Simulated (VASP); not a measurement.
# RuW (F-43m) in VASP: notebook, part 2 of 2

VASP 6.6.1. The steps go on from the part before.

## (3) Single point, PBE, collinear spin, ferromagnetic start

This run uses another cell than the first one, of 22.20 Å³/atom.

INCAR reads:

```
SYSTEM = RuW
  PREC = Accurate
  ENCUT = 500
  EDIFF = 1E-6
  ISMEAR = 0
  SIGMA = 0.1
  LREAL = .False.
  LASPH = .True.
  NELM = 200
  ALGO = Normal
  ISIF = 2
  LWAVE = .False.
  LCHARG = .False.
  ISPIN = 2
  MAGMOM = 1 0
  LORBIT = 11
  LMAXMIX = 4
  GGA = PE
  NBANDS = 25
  GGA_COMPAT = .False.
```

KPOINTS reads:

```
Automatic mesh
0
Gamma
  6 6 6
  0 0 0
```

POSCAR reads:

```
RuW
1.0
    0.0000000000      2.8103446149      2.8103446149
    2.8103446149      0.0000000000      2.8103446149
    2.8103446149      2.8103446149      0.0000000000
Ru W
1 1
Direct
    0.7500000000      0.7500000000      0.7500000000
    0.0000000000      0.0000000000      0.0000000000
```

Potentials or basis: VASP PAW PBE potentials, release 64 (Ru_pv, W_sv).

Launch:

```bash
$ cat potpaw_PBE.64/Ru_pv/POTCAR potpaw_PBE.64/W_sv/POTCAR > POTCAR
$ mpirun -np 1 vasp_std > vasp.out
```

OUTCAR:

```text
SYSTEM = RuW
   PREC = Accurate
   ENCUT = 500
   EDIFF = 1E-6
   ISMEAR = 0
   LREAL = .False.
   LASPH = .True.
   NELM = 200
   ISIF = 2
   ISPIN = 2
   LORBIT = 11
   GGA = PE

 ion  position               nearest neighbor table
   1  0.750  0.750  0.750-   2 2.43   2 2.43   2 2.43   2 2.43
   2  0.000  0.000  0.000-   1 2.43   1 2.43   1 2.43   1 2.43

  LATTYP: Found a face centered cubic cell.
 ALAT       =     5.6206892298

  Lattice vectors:

 A1 = (   0.0000000000,   2.8103446149,   2.8103446149)
 A2 = (   2.8103446149,   0.0000000000,   2.8103446149)
 A3 = (   2.8103446149,   2.8103446149,   0.0000000000)

Analysis of symmetry for initial positions (statically):
=====================================================================
 Subroutine PRICEL returns:
 Original cell was already a primitive cell.

 Routine SETGRP: Setting up the symmetry group for a
 face centered cubic supercell.

[... 638 lines left out ...]
      3     -36.0019      1.00000
      4     -36.0019      1.00000
      5     -31.8420      1.00000
      6     -31.8420      1.00000
[... 437 lines left out ...]
     24      19.7645      0.00000
     25      23.2351      0.00000

------------------------ aborting loop because EDIFF is reached ----------------------------------------

  FORCE on cell =-STRESS in cart. coord.  units (eV):
  Direction    XX          YY          ZZ          XY          YZ          ZX
  --------------------------------------------------------------------------------------
  -------------------------------------------------------------------------------------
  Total        0.2508078      0.2508078      0.2508078      0.0000000      0.0000000      0.0000000
  in kB        9.0519670      9.0519670      9.0519670      0.0000000      0.0000000      0.0000000
  external PRESSURE =       9.0519670 kB  Pullay stress =       0.0000000 kB

 VOLUME and BASIS-vectors are now :
 -----------------------------------------------------------------------------
  energy-cutoff  :      500.00
  volume of cell :       44.39
      direct lattice vectors                 reciprocal lattice vectors
     0.000000000  2.810344615  2.810344615    -0.177914124  0.177914124  0.177914124
     2.810344615  0.000000000  2.810344615     0.177914124 -0.177914124  0.177914124
     2.810344615  2.810344615  0.000000000     0.177914124  0.177914124 -0.177914124

 POSITION                                       TOTAL-FORCE (eV/Angst)
 -----------------------------------------------------------------------------------
      4.21552      4.21552      4.21552        -0.000000     -0.000000     -0.000000
      0.00000      0.00000      0.00000         0.000000      0.000000      0.000000
 -----------------------------------------------------------------------------------
    total drift:                                0.000001      0.000001      0.000001

  FREE ENERGIE OF THE ION-ELECTRON SYSTEM (eV)
  ---------------------------------------------------
  free  energy   TOTEN  =       -19.2003081167 eV

  energy  without entropy=      -19.1935366505  energy(sigma->0) =      -19.19692238

 total charge

# of ion       s       p       d       tot
------------------------------------------
    1        0.520   6.186   6.229  12.935
    2        2.504   6.193   3.326  12.023
--------------------------------------------------
tot          3.025  12.379   9.555  24.958

 magnetization (x)

# of ion       s       p       d       tot
------------------------------------------
    1        0.000  -0.000   0.000   0.000
    2       -0.000  -0.000  -0.000  -0.000
--------------------------------------------------
tot         -0.000  -0.000  -0.000  -0.000
```

OSZICAR:

```text
N       E                     dE             d eps       ncg     rms          rms(c)
DAV:   1     0.269358264118E+03    0.26936E+03   -0.14739E+04  1600   0.114E+03
DAV:   2    -0.125116424103E+02   -0.28187E+03   -0.27066E+03  1757   0.365E+02
DAV:   3    -0.197953588143E+02   -0.72837E+01   -0.72262E+01  1917   0.627E+01
DAV:   4    -0.198639751437E+02   -0.68616E-01   -0.68546E-01  1994   0.610E+00
DAV:   5    -0.198649505673E+02   -0.97542E-03   -0.97424E-03  1863   0.709E-01    0.166E+01
DAV:   6    -0.196645396250E+02    0.20041E+00   -0.43705E+00  1670   0.119E+01    0.921E+00
DAV:   7    -0.193813235085E+02    0.28322E+00   -0.43873E+00  1654   0.129E+01    0.520E+00
DAV:   8    -0.192036819608E+02    0.17764E+00   -0.50130E-01  1701   0.432E+00    0.151E+00
DAV:   9    -0.192013408235E+02    0.23411E-02   -0.17299E-02  1814   0.924E-01    0.659E-01
DAV:  10    -0.192001717124E+02    0.11691E-02   -0.16434E-03  1710   0.278E-01    0.221E-01
DAV:  11    -0.192002850701E+02   -0.11336E-03   -0.46093E-04  1730   0.142E-01    0.767E-02
DAV:  12    -0.192003018796E+02   -0.16810E-04   -0.43385E-05  1773   0.494E-02    0.316E-02
DAV:  13    -0.192003078393E+02   -0.59597E-05   -0.74646E-06  1710   0.211E-02    0.972E-03
DAV:  14    -0.192003081167E+02   -0.27737E-06   -0.29048E-07   986   0.401E-03
   1 F= -.19200308E+02 E0= -.19196922E+02  d E =-.677147E-02  mag=    -0.0001
```

stdout:

```text
POSCAR found type information on POSCAR RuW
 POSCAR found :  2 types and       2 ions
 scaLAPACK will be used
 LDA part: xc-table for (Slater+PW92), standard interpolation
 POSCAR, INCAR and KPOINTS ok, starting setup
 FFT: planning ... GRIDC
 FFT: planning ... GRID_SOFT
 FFT: planning ... GRID
 WAVECAR not read
 entering main loop
```

Wall time 69 s (1 thread of Intel Xeon 8481C, shared host); peak memory 0.2 GiB.

Results:

- Free energy: -19.2003 eV
- Pressure: 0.9 GPa
- Band gap on the k mesh: zero (filled and empty bands overlap)
- Net moment: 0.00 μB per cell
- Valence electrons inside the program's atomic spheres: Ru 12.94; W 12.02

Levels at points of the mesh, in eV from the Fermi level:
Spin up:
```csv
k point,band 11,band 12,band 13,band 14,band 15,band 16,band 17,band 18
"(0.00, 0.00, 0.00)",-2.46,-2.46,-2.46,0.48,0.48,0.48,3.42,3.42
"(0.50, 0.00, 0.00)",-2.84,-2.67,-2.67,-0.55,1.34,1.34,2.86,2.86
"(0.50, 0.50, 0.00)",-2.62,-1.84,-1.15,-0.91,0.63,3.18,3.18,3.48
```
Spin down:
```tsv
k point	band 11	band 12	band 13	band 14	band 15	band 16	band 17	band 18
(0.00, 0.00, 0.00)	-2.46	-2.46	-2.46	0.48	0.48	0.48	3.42	3.42
(0.50, 0.00, 0.00)	-2.84	-2.67	-2.67	-0.55	1.34	1.34	2.86	2.86
(0.50, 0.50, 0.00)	-2.62	-1.84	-1.14	-0.91	0.63	3.18	3.18	3.48
```

Caveat: an empty level that is flat over the whole mesh can mark a ghost state of the potentials, or a narrow d or f band; spin-orbit coupling is left out, which moves the levels of the heavy elements.

## (4) Single point, PBE

This run uses another cell than the first one, of 22.20 Å³/atom.

INCAR reads:

```
SYSTEM = RuW
PREC = Accurate ; ENCUT = 500
EDIFF = 1E-6 ; ISMEAR = 0
SIGMA = 0.1 ; LREAL = .False.
LASPH = .True. ; NELM = 120
ALGO = Normal ; ISIF = 2
LWAVE = .False. ; LCHARG = .False.
GGA = PE ; NBANDS = 21
GGA_COMPAT = .False.
```

KPOINTS is that of step 3.

POSCAR, as its differences from that of step 3:

```diff
@@ -8,3 +8,3 @@
 Direct
-    0.7500000000      0.7500000000      0.7500000000
+    0.2500000000      0.2500000000      0.2500000000
     0.0000000000      0.0000000000      0.0000000000
```

Launch:

```bash
$ cat potpaw_PBE.64/Ru_pv/POTCAR potpaw_PBE.64/W_sv/POTCAR > POTCAR
$ mpirun -np 1 vasp_std > vasp.out
```

It took 13 s on 1 thread of Intel Xeon (Emerald Rapids), shared host; peak memory 0.17 GiB.

It converged, with:

* Free energy: -19.2003 eV
* Pressure: 0.9 GPa
* Band gap on the k mesh: zero (bands 14 and 15 overlap by 0.40 eV)

Levels at points of the mesh, in eV from the Fermi level:
```tsv
k point	band 11	band 12	band 13	band 14	band 15	band 16	band 17	band 18
(0.00, 0.00, 0.00)	-2.46	-2.46	-2.46	0.48	0.48	0.48	3.42	3.42
(0.50, 0.00, 0.00)	-2.84	-2.67	-2.67	-0.55	1.34	1.34	2.86	2.86
(0.50, 0.50, 0.00)	-2.62	-1.84	-1.15	-0.91	0.63	3.18	3.18	3.48
```

Caveat: spin-orbit coupling is left out, which moves the levels of the heavy elements.

## (5) Single point, PBE

This run uses another cell than the first one, of 22.21 Å³/atom.

INCAR reads:

```
  ALGO = Normal
  EDIFF = 1E-6
  ENCUT = 500
  GGA = PE
  GGA_COMPAT = False
  ISIF = 2
  ISMEAR = 0
  LASPH = True
  LCHARG = False
  LREAL = False
  LWAVE = False
  NBANDS = 21
  NELM = 120
  PREC = Accurate
  SIGMA = 0.1
```

KPOINTS reads:

```
k-points
0
Gamma
  18 18 18
```

POSCAR reads:

```
RuW
1.0
    0.0000000000      2.8108335597      2.8108335597
    2.8108335597      0.0000000000      2.8108335597
    2.8108335597      2.8108335597      0.0000000000
Ru W
1 1
Direct
    0.7500000000      0.7500000000      0.7500000000
    0.0000000000      0.0000000000      0.0000000000
```

Launch:

```bash
$ cat potpaw_PBE.64/Ru_pv/POTCAR potpaw_PBE.64/W_sv/POTCAR > POTCAR
$ mpirun -np 1 vasp_std > vasp.out
```

It took 6.3 min on 1 thread of Intel Xeon 8481C, shared host; peak memory 0.3 GiB.

Results (log left out):

```yaml
Free_energy: -19.2312 eV
Pressure: 0.6 GPa
Band_gap_on_the_k_mesh: zero (bands 14 and 15 overlap by 0.85 eV)
```

Levels at points of the mesh, in eV from the Fermi level:
```
           k point  band 10  band 11  band 12  band 13  band 14  band 15  band 16  band 17  band 18  band 19
(0.00, 0.00, 0.00)    -3.10    -2.45    -2.45    -2.45     0.50     0.50     0.50     3.44     3.44    11.30
(0.50, 0.00, 0.00)    -2.83    -2.83    -2.65    -2.65    -0.54     1.35     1.35     2.88     2.88     3.76
(0.50, 0.50, 0.00)    -2.61    -2.61    -1.82    -1.14    -0.89     0.66     3.20     3.20     3.49     4.58
```

Caveat: spin-orbit coupling is left out, which moves the levels of the heavy elements.

## (6) Overview

| task | spin | cell | k mesh | gap on the mesh (eV) | pressure (GPa) |
| --- | --- | --- | --- | --- | --- |
| relaxation of cell and atoms | off | relaxed from a = 3.479 Å, angles 60.0°, 2 atoms | 6 × 6 × 6 | none | -0.2 |
| single point | collinear, ferromagnetic start | a = 3.974 Å, angles 60.0°, 2 atoms | 6 × 6 × 6 | none | 0.9 |
| single point | off | a = 3.974 Å, angles 60.0°, 2 atoms | 6 × 6 × 6 | none | 0.9 |
| single point | off | a = 3.975 Å, angles 60.0°, 2 atoms | 18 × 18 × 18 | none | 0.6 |

Alike in all rows: level PBE; potentials or basis VASP PAW PBE potentials, release 64 (Ru_pv, W_sv); cutoff (eV) 500; smearing gaussian 0.1 eV.

Caveats: some runs use coarse meshes; spin-orbit coupling is left out, which moves the levels of the heavy elements; the volume moved by over 15 % at a fixed basis, so the end points are rough (at least some runs); an empty level that is flat over the whole mesh can mark a ghost state of the potentials, or a narrow d or f band (at least some runs).

Total energies depend on the potentials used, so only differences within one code and one set of settings carry meaning.
